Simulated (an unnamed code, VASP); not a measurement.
# CsCdCl3 in two plane-wave programs, part 2 of 2

Aim: how closely do two programs agree when they are given the same cell, functional and k mesh? The cell is taken from a series of runs on this material, whose earlier steps may have relaxed, scaled, displaced or heated it; both programs get it as it stands.

VASP 6.6.1 and the unnamed code.

So far: The structure; the unnamed code: single point, PBE.

## (3) VASP: single point, PBE

Level of this step: PBE; plane waves and PAW (Cs_sv, Cd, Cl) (VASP).

The same cell, functional, mesh and smearing now go to VASP, with its own data sets.

Lines of VASP's logs that name or quote its potential files are left out.

INCAR reads:

```
SYSTEM = CsCdCl3
PREC = Accurate
ENCUT = 400
EDIFF = 1E-06
NELM = 120
ISMEAR = -1
SIGMA = 0.02
LREAL = .FALSE.
ALGO = Normal
GGA = PE
NBANDS = 148
LORBIT = 11
LWAVE = .FALSE.
LCHARG = .FALSE.
ISIF = 2
LASPH = .TRUE.
GGA_COMPAT = .FALSE.
EFERMI = MIDGAP
KPAR = 4
```

POSCAR reads:

```
CsCdCl3
1.0
    7.4180000000      0.0000000000      0.0000000000
   -3.7090000000      6.4241764453      0.0000000000
    0.0000000000      0.0000000000     18.3900000000
Cs Cd Cl
6 6 18
Direct
    0.3333333334      0.6666666668      0.0910000000
    0.6666666668      0.3333333334      0.5910000000
    0.3333333334      0.6666666668      0.4090000000
    0.6666666668      0.3333333334      0.9090000000
    0.0000000001      0.0000000001      0.2500000000
    0.0000000001      0.0000000001      0.7500000000
    0.3333333334      0.6666666668      0.8380000000
    0.6666666668      0.3333333334      0.3380000000
    0.3333333334      0.6666666668      0.6620000000
    0.6666666668      0.3333333334      0.1620000000
    0.0000000001      0.0000000001      0.0000000000
    0.0000000001      0.0000000001      0.5000000000
    0.5090000001      0.0180000001      0.2500000000
    0.4910000001      0.5090000001      0.7500000000
    0.9820000001      0.4910000001      0.2500000000
    0.4910000001      0.9820000001      0.7500000000
    0.5090000001      0.4910000001      0.2500000000
    0.0180000001      0.5090000001      0.7500000000
    0.8340000001      0.6680000001      0.0838000000
    0.1660000001      0.8340000001      0.5838000000
    0.3320000001      0.1660000001      0.0838000000
    0.1660000001      0.3320000001      0.5838000000
    0.8340000001      0.1660000001      0.0838000000
    0.6680000001      0.8340000001      0.5838000000
    0.3320000001      0.1660000001      0.4162000000
    0.1660000001      0.8340000001      0.9162000000
    0.8340000001      0.6680000001      0.4162000000
    0.6680000001      0.8340000001      0.9162000000
    0.8340000001      0.1660000001      0.4162000000
    0.1660000001      0.3320000001      0.9162000000
```

KPOINTS reads:

```
Automatic mesh
0
Gamma
3 3 2
0 0 0
```

Potentials, in the order of the species: Cs_sv, Cd and Cl (PBE family, release 64).

On the command line:

```bash
$ mpirun -np 4 vasp_std
```

Numbers of over 12 decimals in the logs are rounded to 6 here.

The program printed:

```text
[banner, memory and clock lines left out]
running    4 mpi-ranks, on    1 nodes
 distrk:  each k-point on    1 cores,    4 groups
 distr:  one band on    1 cores,    1 groups

 POSCAR found type information on POSCAR CsCdCl
 POSCAR found :  3 types and      30 ions
|                                                                             |
|               ----> ADVICE to this user running VASP <----                  |
|                                                                             |
|     You have a (more or less) 'large supercell' and for larger cells it     |
|     might be more efficient to use real-space projection operators.         |
|     Therefore, try LREAL= Auto in the INCAR file.                           |
|     Mind: For very accurate calculation, you might also keep the            |
|     reciprocal projection scheme (i.e. LREAL=.FALSE.).                      |
|                                                                             |

 LDA part: xc-table for (Slater+PW92), standard interpolation
 POSCAR, INCAR and KPOINTS ok, starting setup
 FFT: planning ... GRIDC
 FFT: planning ... GRID_SOFT
 FFT: planning ... GRID
 WAVECAR not read
 entering main loop
       N       E                     dE             d eps       ncg     rms          rms(c)
DAV:   1     0.175797150182E+04    0.17580E+04   -0.10007E+05  1784   0.122E+03
DAV:   2     0.681290038885E+02   -0.16898E+04   -0.16535E+04  2220   0.296E+02
DAV:   3    -0.901117444387E+02   -0.15824E+03   -0.15760E+03  2032   0.954E+01
DAV:   4    -0.929303725514E+02   -0.28186E+01   -0.28112E+01  2008   0.139E+01
DAV:   5    -0.929952669694E+02   -0.64894E-01   -0.64821E-01  2056   0.198E+00    0.211E+01
DAV:   6    -0.871894174766E+02    0.58058E+01   -0.12081E+01  2424   0.166E+01    0.182E+01
DAV:   7    -0.867102473714E+02    0.47917E+00   -0.58065E+00  2016   0.731E+00    0.969E+00
DAV:   8    -0.867642406204E+02   -0.53993E-01   -0.16399E+00  2000   0.556E+00    0.256E+00
DAV:   9    -0.867226580470E+02    0.41583E-01   -0.21298E-01  2040   0.269E+00    0.663E-01
DAV:  10    -0.867287106749E+02   -0.60526E-02   -0.35699E-02  2016   0.511E-01    0.225E-01
DAV:  11    -0.867288985685E+02   -0.18789E-03   -0.27540E-03  2016   0.252E-01    0.158E-01
DAV:  12    -0.867293182592E+02   -0.41969E-03   -0.52105E-04  1968   0.809E-02    0.580E-02
DAV:  13    -0.867293260942E+02   -0.78349E-05   -0.10188E-04  2048   0.492E-02    0.100E-02
DAV:  14    -0.867293359850E+02   -0.98908E-05   -0.22231E-05  1856   0.175E-02    0.540E-03
DAV:  15    -0.867293357189E+02    0.26606E-06   -0.45775E-06  1744   0.105E-02
   1 F= -.86729336E+02 E0= -.86729336E+02  d E =0.000000E+00
```

OUTCAR, selected parts (step 3):

```text
ion  position               nearest neighbor table
   1  0.333  0.667  0.091-
   2  0.667  0.333  0.591-
   3  0.333  0.667  0.409-
   4  0.667  0.333  0.909-
   5  0.000  0.000  0.250-
   6  0.000  0.000  0.750-
   7  0.333  0.667  0.838-  26 2.59  28 2.59  30 2.59  18 2.59  16 2.59  14 2.59   9 3.24
   8  0.667  0.333  0.338-  29 2.59  25 2.59  27 2.59  15 2.59  13 2.59  17 2.59  10 3.24
   9  0.333  0.667  0.662-  20 2.59  24 2.59  22 2.59  18 2.59  16 2.59  14 2.59   7 3.24
  10  0.667  0.333  0.162-  23 2.59  21 2.59  19 2.59  15 2.59  13 2.59  17 2.59   8 3.24
  11  0.000  0.000  0.000-  23 2.63  26 2.63  28 2.63  21 2.63  19 2.63  30 2.63
  12  0.000  0.000  0.500-  20 2.63  24 2.63  29 2.63  25 2.63  27 2.63  22 2.63
  13  0.509  0.018  0.250-   8 2.59  10 2.59
  14  0.491  0.509  0.750-   7 2.59   9 2.59
  15  0.982  0.491  0.250-   8 2.59  10 2.59
  16  0.491  0.982  0.750-   7 2.59   9 2.59
  17  0.509  0.491  0.250-   8 2.59  10 2.59
  18  0.018  0.509  0.750-   7 2.59   9 2.59
  19  0.834  0.668  0.084-  10 2.59  11 2.63
  20  0.166  0.834  0.584-   9 2.59  12 2.63
  21  0.332  0.166  0.084-  10 2.59  11 2.63
  22  0.166  0.332  0.584-   9 2.59  12 2.63
  23  0.834  0.166  0.084-  10 2.59  11 2.63
  24  0.668  0.834  0.584-   9 2.59  12 2.63
  25  0.332  0.166  0.416-   8 2.59  12 2.63
  26  0.166  0.834  0.916-   7 2.59  11 2.63
  27  0.834  0.668  0.416-   8 2.59  12 2.63
  28  0.668  0.834  0.916-   7 2.59  11 2.63
  29  0.834  0.166  0.416-   8 2.59  12 2.63
  30  0.166  0.332  0.916-   7 2.59  11 2.63

  LATTYP: Found a hexagonal cell.
 ALAT       =     7.4180000000
 C/A-ratio  =     2.4791048800

 Subroutine GETGRP returns: Found 24 space group operations
 (whereof 12 operations were pure point group operations)

The static configuration has the point symmetry D_3d.
 The point group associated with its full space group is D_6h.

 Found      6 irreducible k-points:

   k-points           NKPTS =      6   k-points in BZ     NKDIM =      6   number of bands    NBANDS=    148

   dimension x,y,z NGX =    48 NGY =   48 NGZ =  120
   dimension x,y,z NGXF=    96 NGYF=   96 NGZF=  240

   ENCUT  =  400.0 eV  29.40 Ry    5.42 a.u.  12.10 12.10 29.99*2*pi/ulx,y,z

   NELECT =     252.0000    total number of electrons

 k-points in reciprocal lattice and weights: Automatic mesh
   0.00000000  0.00000000  0.00000000       0.056
   0.33333333  0.00000000  0.00000000       0.333
   0.33333333  0.33333333  0.00000000       0.111
   0.00000000  0.00000000  0.50000000       0.056
   0.33333333  0.00000000  0.50000000       0.333
   0.33333333  0.33333333  0.50000000       0.111

 average (electrostatic) potential at core
       1 -49.0289       2 -49.0289       3 -49.0289       4 -49.0289       5 -48.9301
       6 -48.9301       7 -39.8213       8 -39.8213       9 -39.8213      10 -39.8213
      11 -39.9886      12 -39.9886      13 -93.7567      14 -93.7567      15 -93.7567
      16 -93.7567      17 -93.7567      18 -93.7567      19 -93.6873      20 -93.6873
      21 -93.6873      22 -93.6873      23 -93.6873      24 -93.6873      25 -93.6873
      26 -93.6873      27 -93.6873      28 -93.6873      29 -93.6873      30 -93.6873

 E-fermi :   1.0893

 k-point     1 :       0.0000    0.0000    0.0000
  band No.  band energies     occupation
    ...
    122      -0.4487      2.00000
    123      -0.3270      2.00000
    124      -0.3269      2.00000
    125      -0.2313      2.00000
    126      -0.2313      2.00000
    127       2.4099      0.00000
    128       2.6249      0.00000
    129       4.1928      0.00000
    130       4.2980      0.00000
    131       5.4890      0.00000
    ...

 k-point     2 :       0.3333    0.0000    0.0000
  band No.  band energies     occupation
    ...
    122      -0.5459      2.00000
    123      -0.5186      2.00000
    124      -0.4409      2.00000
    125      -0.3285      2.00000
    126      -0.2381      2.00000
    127       3.4432      0.00000
    128       3.5167      0.00000
    129       4.7209      0.00000
    130       4.7230      0.00000
    131       5.3854      0.00000
    ...

 k-point     3 :       0.3333    0.3333    0.0000
  band No.  band energies     occupation
    ...
    122      -0.6425      2.00000
    123      -0.6224      2.00000
    124      -0.5122      2.00000
    125      -0.4714      2.00000
    126      -0.4714      2.00000
    127       4.4295      0.00000
    128       4.4422      0.00000
    129       4.8146      0.00000
    130       4.8146      0.00000
    131       4.8717      0.00000
    ...

  Total       11.3442740     11.3442740     12.7451355      0.0000000      0.0000000     -0.0000000
  in kB       20.7396427     20.7396427     23.3007028      0.0000000      0.0000000     -0.0000000
  external PRESSURE =      21.5933294 kB  Pullay stress =       0.0000000 kB

  energy-cutoff  :      400.00
  volume of cell :      876.37
      direct lattice vectors                 reciprocal lattice vectors
     7.418000000  0.000000000  0.000000000     0.134807226  0.077830988  0.000000000
    -3.709000000  6.424176445  0.000000000     0.000000000  0.155661976  0.000000000
     0.000000000  0.000000000 18.390000000     0.000000000  0.000000000  0.054377379

 POSITION                                       TOTAL-FORCE (eV/Angst)
 -----------------------------------------------------------------------------------
      0.00000      4.28278      1.67349         0.000000      0.000000     -0.088042
      3.70900      2.14139     10.86849         0.000000      0.000000     -0.088042
      0.00000      4.28278      7.52151         0.000000      0.000000      0.088042
      3.70900      2.14139     16.71651         0.000000      0.000000      0.088042
      0.00000      0.00000      4.59750         0.000000      0.000000     -0.000000
      0.00000      0.00000     13.79250         0.000000      0.000000      0.000000
      0.00000      4.28278     15.41082         0.000000      0.000000      0.389534
      3.70900      2.14139      6.21582         0.000000      0.000000      0.389534
      0.00000      4.28278     12.17418         0.000000      0.000000     -0.389534
      3.70900      2.14139      2.97918         0.000000      0.000000     -0.389534
      0.00000      0.00000      0.00000         0.000000      0.000000      0.000000
      0.00000      0.00000      9.19500         0.000000      0.000000      0.000000
      3.70900      0.11564      4.59750         0.000000     -0.620349      0.000000
      1.75436      3.26991     13.79250         0.537238     -0.310175      0.000000
      5.46336      3.15427      4.59750         0.537238      0.310175      0.000000
      0.00000      6.30854     13.79250        -0.000000      0.620349     -0.000000
      1.95464      3.15427      4.59750        -0.537238      0.310175      0.000000
     -1.75436      3.26991     13.79250        -0.537238     -0.310175      0.000000
      3.70900      4.29135      1.54108         0.000000      0.158280     -0.152667
     -1.86192      5.35776     10.73608        -0.137074      0.079140     -0.152667
      1.84708      1.06641      1.54108        -0.137074     -0.079140     -0.152667
      0.00000      2.13283     10.73608        -0.000000     -0.158280     -0.152667
      5.57092      1.06641      1.54108         0.137074     -0.079140     -0.152667
      1.86192      5.35776     10.73608         0.137074      0.079140     -0.152667
      1.84708      1.06641      7.65392        -0.137074     -0.079140      0.152667
     -1.86192      5.35776     16.84892        -0.137074      0.079140      0.152667
      3.70900      4.29135      7.65392         0.000000      0.158280      0.152667
      1.86192      5.35776     16.84892         0.137074      0.079140      0.152667
      5.57092      1.06641      7.65392         0.137074     -0.079140      0.152667
      0.00000      2.13283     16.84892        -0.000000     -0.158280      0.152667
 -----------------------------------------------------------------------------------
    total drift:                               -0.000004     -0.000007      0.000000

  FREE ENERGIE OF THE ION-ELECTRON SYSTEM (eV)
  ---------------------------------------------------
  free  energy   TOTEN  =       -86.7293357189 eV

  energy  without entropy=      -86.7293357189  energy(sigma->0) =      -86.72933572

 total charge
# of ion       s       p       d       tot
------------------------------------------
    1        1.841   4.715   0.019   6.575
    2        1.841   4.715   0.019   6.575
    3        1.841   4.715   0.019   6.575
    4        1.841   4.715   0.019   6.575
    5        1.841   4.716   0.020   6.578
    6        1.841   4.716   0.020   6.578
    7        0.335   0.263   9.624  10.223
    8        0.335   0.263   9.624  10.223
    9        0.335   0.263   9.624  10.223
   10        0.335   0.263   9.624  10.223
   11        0.322   0.230   9.615  10.167
   12        0.322   0.230   9.615  10.167
   13        1.599   3.540   0.000   5.140
   14        1.599   3.540   0.000   5.140
   15        1.599   3.540   0.000   5.140
   16        1.599   3.540   0.000   5.140
   17        1.599   3.540   0.000   5.140
   18        1.599   3.540   0.000   5.140
   19        1.595   3.543   0.000   5.138
   20        1.595   3.543   0.000   5.138
   21        1.595   3.543   0.000   5.138
   22        1.595   3.543   0.000   5.138
   23        1.595   3.543   0.000   5.138
   24        1.595   3.543   0.000   5.138
   25        1.595   3.543   0.000   5.138
   26        1.595   3.543   0.000   5.138
   27        1.595   3.543   0.000   5.138
   28        1.595   3.543   0.000   5.138
   29        1.595   3.543   0.000   5.138
   30        1.595   3.543   0.000   5.138
--------------------------------------------------
tot         41.768  93.562  57.845 193.175

[... 3 further parts left out ...]
```

The run ends at a pressure of 2.16 GPa, with forces up to 0.62 eV/Å.

## (4) Side by side

Known differences besides the potentials themselves: the data sets hold 300 valence electrons in the unnamed code (on PAW files that the input asks for by source) and 252 in VASP; the cutoff is 350 eV in the unnamed code and 400 eV in VASP; the unnamed code's log warns that its cutoff lies below the recommended one. Total energies have different zeros and are not compared.

Compared:

| quantity | unnamed code | VASP | difference |
| --- | --- | --- | --- |
| gap on the k mesh (eV) | 2.677 | 2.641 | +0.036 |

Forces on 7 of the 30 atoms, those with the largest forces and the largest differences (eV/Å; atoms numbered as in POSCAR):

| atom | unnamed code x, y, z | VASP x, y, z |
| --- | --- | --- |
| Cd7 | 0.000, 0.000, 0.379 | 0.000, 0.000, 0.390 |
| Cl13 | 0.000, -0.562, 0.000 | 0.000, -0.620, 0.000 |
| Cl14 | 0.487, -0.281, 0.000 | 0.537, -0.310, 0.000 |
| Cl15 | 0.487, 0.281, 0.000 | 0.537, 0.310, 0.000 |
| Cl16 | 0.000, 0.562, 0.000 | 0.000, 0.620, 0.000 |
| Cl17 | -0.487, 0.281, 0.000 | -0.537, 0.310, 0.000 |
| Cl18 | -0.487, -0.281, 0.000 | -0.537, -0.310, 0.000 |

The forces differ by 16 meV/Å r.m.s., which is 7.9 % of the r.m.s. force of 0.198 eV/Å (both taken over all components). A gap on the mesh is an upper bound, since the band edges may lie between its points.

## (5) Outcome

| Quantity | Value |
| --- | --- |
| r.m.s. force difference (single point, PBE) | 16 meV/Å |

What this shows: The r.m.s. force difference is 16 meV/Å (single point, PBE), beyond the 12 meV/Å picked in this series as the mark of a large difference. The data sets hold unlike numbers of valence electrons (300 in the unnamed code and 252 in VASP), so part of the differences may come from the potentials. What causes the difference of the single point, PBE pair stays open here; the unnamed code's own log doubts the convergence of this run. How closely two codes agree says nothing of how well the functional describes the real material.

[Lines on the potential files, build, host, timing and source positions are cut from VASP's logs without a mark.]

[Logs are printed without paths, hosts, clocks, repeated set-up lines and the standing remarks that a program may print on its own settings, such as how far it seeks lower states.]

[Hosts, paths, dates, database ids (printed as entryN), source tags and the programs' standing remarks are cut or masked in the printed files.]

[VASP runs that did not converge can be left out without a line of their own.]
